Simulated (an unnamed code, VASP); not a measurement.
# Cross-check of TaP between VASP and the unnamed code

Wanted: the spread between two codes on one cell, functional and k mesh. The cell is taken from a series of runs on this material, whose earlier steps may have relaxed, scaled, displaced or heated it; both programs get it as it stands.

Method: plane waves, with VASP 6.6.1 beside it; PBEsol, in the unnamed code.

### Step 1. Starting point

The structure is tetragonal, space group I4_1md (No. 109). Conventional cell: a = 3.309 Å, b = 3.309 Å, c = 11.279 Å, α = 90.00°, β = 90.00°, γ = 90.00°. Nearest to Ta lie 6 P at 2.51 to 2.52 Å. P has 6 Ta at 2.51 to 2.52 Å nearest. Farther neighbours are not listed.

### Step 2. VASP: zone-centre phonons, PBEsol

Second derivatives magnify differences that forces hide, and they need a tight electronic threshold.

Lines of VASP's logs that name or quote its potential files are left out.

INCAR reads:

```
SYSTEM = TaP
PREC = Accurate
ENCUT = 500
EDIFF = 1E-08
NELM = 120
ISMEAR = 1
SIGMA = 0.2
LREAL = .FALSE.
ALGO = Normal
GGA = PS
NBANDS = 22
LASPH = .TRUE.
LORBIT = 11
LWAVE = .FALSE.
LCHARG = .FALSE.
ISIF = 2
IBRION = 8
GGA_COMPAT = .FALSE.
EFERMI = MIDGAP
KPAR = 2
```

POSCAR reads:

```
TaP
1.0
   -1.6546807692      1.6546807692      5.6393364457
    1.6546807692     -1.6546807692      5.6393364457
    1.6546807692      1.6546807692     -5.6393364457
Ta P
2 2
Direct
    0.7493715407      0.2493715407      0.5000000000
    0.9993715407      0.9993715407      0.0000000000
    0.1666304493      0.6666304493      0.5000000000
    0.4166304493      0.4166304493      0.0000000000
```

KPOINTS reads:

```
Automatic mesh
0
Gamma
6 6 6
0 0 0
```

The projector-augmented-wave data sets are Ta_pv and P (PBE family, release 64).

On the command line:

```console
$ mpirun -np 2 vasp_std
```

Numbers of over 12 decimals in the logs are rounded to 6 here.

The program printed:

```text
[banner, memory and clock lines left out]
running    2 mpi-ranks, on    1 nodes
 distrk:  each k-point on    1 cores,    2 groups
 distr:  one band on    1 cores,    1 groups

 POSCAR found type information on POSCAR TaP
 POSCAR found :  2 types and       4 ions
|                                                                             |
|               ----> ADVICE to this user running VASP <----                  |
|                                                                             |
|     You enforced a specific xc type in the INCAR file but a different       |
|     [... a line on the potential file left out ...]
|     I HOPE YOU KNOW WHAT YOU ARE DOING!                                     |
|                                                                             |

 LDA part: xc-table for (Slater+PW92), standard interpolation
 POSCAR, INCAR and KPOINTS ok, starting setup
 FFT: planning ... GRIDC
 FFT: planning ... GRID_SOFT
 FFT: planning ... GRID
 WAVECAR not read
 entering main loop
       N       E                     dE             d eps       ncg     rms          rms(c)
DAV:   1     0.228125431231E+03    0.22813E+03   -0.16224E+04  1320   0.138E+03
DAV:   2    -0.322138273860E+02   -0.26034E+03   -0.25005E+03  1524   0.370E+02
DAV:   3    -0.425427789341E+02   -0.10329E+02   -0.10051E+02  1698   0.653E+01
DAV:   4    -0.427138240475E+02   -0.17105E+00   -0.17019E+00  1632   0.841E+00
DAV:   5    -0.427177194059E+02   -0.38954E-02   -0.38933E-02  1666   0.113E+00    0.265E+01
DAV:   6    -0.408280469902E+02    0.18897E+01   -0.56695E+00  1658   0.149E+01    0.120E+01
DAV:   7    -0.407071590233E+02    0.12089E+00   -0.57410E-01  1824   0.493E+00    0.334E+00
DAV:   8    -0.406868969783E+02    0.20262E-01   -0.53292E-02  1656   0.115E+00    0.275E-01
DAV:   9    -0.406864913440E+02    0.40563E-03   -0.44744E-03  1646   0.359E-01    0.127E-01
DAV:  10    -0.406864408728E+02    0.50471E-04   -0.41232E-04  1590   0.173E-01    0.286E-02
DAV:  11    -0.406864414069E+02   -0.53410E-06   -0.19653E-05  1664   0.314E-02    0.186E-02
DAV:  12    -0.406864386094E+02    0.27975E-05   -0.79672E-06  1638   0.213E-02    0.323E-03
DAV:  13    -0.406864385293E+02    0.80048E-07   -0.34277E-07  1650   0.396E-03    0.820E-04
DAV:  14    -0.406864385183E+02    0.11082E-07   -0.79755E-09  1140   0.723E-04    0.784E-04
DAV:  15    -0.406864385346E+02   -0.16316E-07   -0.70142E-09  1116   0.714E-04    0.111E-04
DAV:  16    -0.406864385323E+02    0.22778E-08   -0.17236E-09   996   0.253E-04
   1 F= -.40686439E+02 E0= -.40686703E+02  d E =0.792774E-03
 Linear response reoptimize wavefunctions to high precision
DAV:   1    -0.406864385327E+02   -0.42792E-09   -0.40988E-10  1014   0.121E-04
DAV:   2    -0.406864385326E+02    0.98680E-10   -0.11027E-10   918   0.551E-05
 Linear response DOF=           6
 Linear response progress:
  Degree of freedom:   1/  6
       N       E                     dE             d eps       ncg     rms          rms(c)
RMM:   1    -0.145556571940E+00   -0.14556E+00    0.12557E+01  3067   0.242E+01
RMM:   3    -0.176635327225E+00    0.36469E-03   -0.47904E-03  5650   0.301E-01    0.796E-02
RMM:   4    -0.176058173519E+00    0.57715E-03   -0.57761E-04  6088   0.129E-01    0.244E-02
RMM:   5    -0.175934241725E+00    0.12393E-03   -0.31036E-05  6257   0.305E-02    0.114E-02
RMM:   6    -0.175853689770E+00    0.80552E-04   -0.37421E-06  5895   0.115E-02    0.105E-03
RMM:   7    -0.175854666667E+00   -0.97690E-06    0.16914E-07  6504   0.417E-03    0.592E-04
RMM:   8    -0.175856002142E+00   -0.13355E-05    0.94188E-07  6235   0.178E-03    0.241E-04
RMM:   9    -0.175856893290E+00   -0.89115E-06    0.21213E-07  6487   0.939E-04    0.123E-04
RMM:  10    -0.175857451385E+00   -0.55809E-06    0.52300E-07  6075   0.601E-04    0.371E-05
RMM:  11    -0.175857620628E+00   -0.16924E-06    0.27897E-07  6506   0.402E-04    0.954E-06
RMM:  12    -0.175857688899E+00   -0.68271E-07    0.11874E-07  6524   0.286E-04    0.524E-06
RMM:  13    -0.175857749267E+00   -0.60368E-07    0.64716E-08  6424   0.222E-04    0.420E-06
RMM:  14    -0.175857802310E+00   -0.53043E-07    0.66569E-08  6103   0.186E-04    0.222E-06
RMM:  15    -0.175857838445E+00   -0.36135E-07    0.32421E-08  6551   0.159E-04    0.125E-06
RMM:  16    -0.175857852713E+00   -0.14267E-07   -0.78954E-09  6255   0.143E-04    0.766E-07
RMM:  17    -0.175857865138E+00   -0.12426E-07   -0.75870E-09  6010   0.133E-04    0.637E-07
RMM:  18    -0.175857874289E+00   -0.91505E-08   -0.36457E-08  5707   0.126E-04    0.389E-07
 first order change of Fermi-energy   0.13855E-04
 force on displaced ion       1 direction 1 : -11.689  -0.000  -0.001
 Linear response progress:
  Degree of freedom:   2/  6
       N       E                     dE             d eps       ncg     rms          rms(c)
RMM:   1    -0.149361748861E+00   -0.14936E+00    0.11997E+01  3029   0.242E+01
RMM:   2    -0.180798335552E+00   -0.31437E-01   -0.39827E-02  4686   0.144E+00    0.121E-01
RMM:   3    -0.180651097584E+00    0.14724E-03   -0.47111E-03  5573   0.283E-01    0.666E-02
RMM:   4    -0.180187596722E+00    0.46350E-03   -0.44696E-04  5980   0.112E-01    0.185E-02
RMM:   5    -0.180081271301E+00    0.10633E-03   -0.39623E-05  6189   0.248E-02    0.910E-03
RMM:   6    -0.180004601761E+00    0.76670E-04   -0.69038E-06  5866   0.962E-03    0.818E-04
[...]
first order change of Fermi-energy  -0.86722E-04
 force on displaced ion       1 direction 2 :  -0.000 -17.449  -0.000
 Linear response progress:
  Degree of freedom:   3/  6
       N       E                     dE             d eps       ncg     rms          rms(c)
RMM:   1    -0.173524922751E+00   -0.17352E+00    0.13077E+01  2059   0.248E+01
RMM:   2    -0.207205140699E+00   -0.33680E-01   -0.47220E-02  3163   0.155E+00    0.146E-01
RMM:   3    -0.206859684195E+00    0.34546E-03   -0.65507E-03  3747   0.326E-01    0.834E-02
RMM:   4    -0.206488500471E+00    0.37118E-03   -0.70401E-04  4042   0.125E-01    0.494E-02
RMM:   5    -0.206208938257E+00    0.27956E-03   -0.18714E-04  4029   0.578E-02    0.214E-02
RMM:   6    -0.206153368316E+00    0.55570E-04   -0.47196E-05  4102   0.228E-02    0.131E-02
RMM:   7    -0.206069776930E+00    0.83591E-04   -0.84379E-06  4238   0.125E-02    0.251E-03
RMM:   8    -0.206066571151E+00    0.32058E-05    0.99244E-07  3794   0.633E-03    0.896E-04
RMM:   9    -0.206063518093E+00    0.30531E-05    0.26617E-06  4119   0.249E-03    0.333E-04
RMM:  10    -0.206063029631E+00    0.48846E-06    0.49242E-06  4246   0.120E-03    0.176E-04
RMM:  11    -0.206063623354E+00   -0.59372E-06    0.25896E-06  4199   0.646E-04    0.465E-05
RMM:  12    -0.206063829026E+00   -0.20567E-06    0.13369E-06  4291   0.433E-04    0.283E-05
RMM:  13    -0.206063955914E+00   -0.12689E-06    0.91232E-07  4319   0.308E-04    0.147E-05
RMM:  14    -0.206064066510E+00   -0.11060E-06    0.43478E-07  4285   0.245E-04    0.497E-06
RMM:  15    -0.206064066854E+00   -0.34387E-09    0.33003E-07  4177   0.206E-04    0.439E-06
RMM:  16    -0.206064109266E+00   -0.42412E-07    0.12369E-07  4120   0.186E-04    0.263E-06
RMM:  17    -0.206064144235E+00   -0.34969E-07    0.71333E-08  4288   0.174E-04    0.172E-06
RMM:  18    -0.206064147352E+00   -0.31171E-08   -0.13644E-08  4087   0.163E-04    0.740E-07
 first order change of Fermi-energy  -0.76371E-01
 force on displaced ion       1 direction 3 :  -0.000   0.000 -18.203
 Linear response progress:
  Degree of freedom:   4/  6
       N       E                     dE             d eps       ncg     rms          rms(c)
RMM:   1    -0.500610271653E-01   -0.50061E-01    0.36905E-02  6705   0.148E+00
RMM:   2    -0.494363386832E-01    0.62469E-03   -0.30921E-03  4991   0.297E-01    0.173E-01
RMM:   3    -0.496174180794E-01   -0.18108E-03   -0.94415E-04  5012   0.147E-01    0.851E-02
RMM:   4    -0.501415973992E-01   -0.52418E-03   -0.44066E-04  5395   0.918E-02    0.251E-02
RMM:   5    -0.501223413226E-01    0.19256E-04   -0.39386E-05  5328   0.332E-02    0.636E-03
RMM:   6    -0.501553948174E-01   -0.33053E-04   -0.45421E-06  5237   0.110E-02    0.433E-03
RMM:   7    -0.501498555929E-01    0.55392E-05   -0.48987E-08  5597   0.390E-03    0.825E-04
RMM:   8    -0.501491474341E-01    0.70816E-06   -0.89963E-08  5390   0.119E-03    0.505E-04
RMM:   9    -0.501506522253E-01   -0.15048E-05    0.50982E-08  5597   0.461E-04    0.863E-05
RMM:  10    -0.501505540478E-01    0.98178E-07   -0.28094E-08  5675   0.172E-04    0.652E-05
RMM:  11    -0.501502028255E-01    0.35122E-06    0.37790E-08  5761   0.103E-04    0.355E-05
RMM:  12    -0.501501232132E-01    0.79612E-07    0.13714E-08  5645   0.694E-05    0.522E-06
RMM:  13    -0.501501837014E-01   -0.60488E-07    0.44634E-08  5822   0.555E-05    0.736E-06
RMM:  14    -0.501501729156E-01    0.10786E-07    0.84422E-08  5674   0.493E-05    0.820E-07
RMM:  15    -0.501501669361E-01    0.59795E-08    0.69114E-08  4293   0.476E-05    0.462E-07
 first order change of Fermi-energy   0.14348E-05
 force on displaced ion       3 direction 1 : -13.814  -0.000  -0.001
 Linear response progress:
  Degree of freedom:   5/  6
       N       E                     dE             d eps       ncg     rms          rms(c)
RMM:   1    -0.476723401100E-01   -0.47672E-01    0.31902E-02  6748   0.135E+00
RMM:   2    -0.464540387514E-01    0.12183E-02   -0.24335E-03  5022   0.255E-01    0.113E-01
RMM:   3    -0.466449643895E-01   -0.19093E-03   -0.39842E-04  5054   0.976E-02    0.601E-02
RMM:   4    -0.469556386181E-01   -0.31067E-03   -0.18564E-04  5287   0.602E-02    0.170E-02
RMM:   5    -0.469474815837E-01    0.81570E-05   -0.17186E-05  5303   0.218E-02    0.457E-03
RMM:   6    -0.469542185386E-01   -0.67370E-05   -0.21327E-06  5331   0.586E-03    0.314E-03
RMM:   7    -0.469515584797E-01    0.26601E-05   -0.50863E-08  5477   0.221E-03    0.451E-04
RMM:   8    -0.469535490887E-01   -0.19906E-05   -0.17908E-07  5621   0.774E-04    0.241E-04
RMM:   9    -0.469538963742E-01   -0.34729E-06    0.12800E-08  5751   0.293E-04    0.137E-04
RMM:  10    -0.469540325166E-01   -0.13614E-06   -0.14634E-08  5702   0.120E-04    0.318E-05
RMM:  11    -0.469539253088E-01    0.10721E-06   -0.95003E-09  5717   0.630E-05    0.161E-05
RMM:  12    -0.469539032258E-01    0.22083E-07   -0.76956E-08  5959   0.451E-05    0.282E-06
RMM:  13    -0.469539113369E-01   -0.81111E-08   -0.81415E-08  5325   0.381E-05    0.319E-06
 first order change of Fermi-energy  -0.89674E-05
 force on displaced ion       3 direction 2 :   0.000 -11.216   0.002
 Linear response progress:
  Degree of freedom:   6/  6
       N       E                     dE             d eps       ncg     rms          rms(c)
RMM:   1    -0.632638568181E-01   -0.63264E-01    0.57757E-02  4766   0.147E+00
RMM:   2    -0.609406887567E-01    0.23232E-02   -0.36736E-03  3366   0.327E-01    0.247E-01
RMM:   3    -0.609076245533E-01    0.33064E-04   -0.15465E-03  3589   0.180E-01    0.179E-01
RMM:   4    -0.608834553969E-01    0.24169E-04   -0.21331E-04  3437   0.769E-02    0.109E-01
RMM:   5    -0.610643794735E-01   -0.18092E-03   -0.60517E-05  3620   0.371E-02    0.817E-03
RMM:   6    -0.610436762677E-01    0.20703E-04   -0.10759E-05  3462   0.114E-02    0.459E-03
RMM:   7    -0.610298989645E-01    0.13777E-04    0.48146E-07  3844   0.440E-03    0.144E-03
RMM:   8    -0.610325043166E-01   -0.26054E-05    0.28948E-07  3603   0.137E-03    0.660E-04
RMM:   9    -0.610320860935E-01    0.41822E-06    0.64496E-07  3762   0.507E-04    0.114E-04
RMM:  10    -0.610323238334E-01   -0.23774E-06    0.11672E-07  3834   0.198E-04    0.568E-05
RMM:  11    -0.610323362956E-01   -0.12462E-07    0.12332E-07  3889   0.911E-05    0.110E-05
RMM:  12    -0.610323395644E-01   -0.32689E-08    0.95349E-09  3827   0.553E-05    0.573E-06
 first order change of Fermi-energy   0.76446E-01
 force on displaced ion       3 direction 3 :   0.000  -0.000 -16.244
 Linear response finished
```

(Part 1 of 3 ends here.)

[Lines on the potential files, build, host, timing and source positions are cut from VASP's logs without a mark.]

[Logs are printed without paths, hosts, clocks, repeated set-up lines and the standing remarks that a program may print on its own settings, such as how far it seeks lower states.]

[Hosts, paths, dates, database ids (printed as entryN), source tags and the programs' standing remarks are cut or masked in the printed files.]

[VASP runs that did not converge can be left out without a line of their own.]
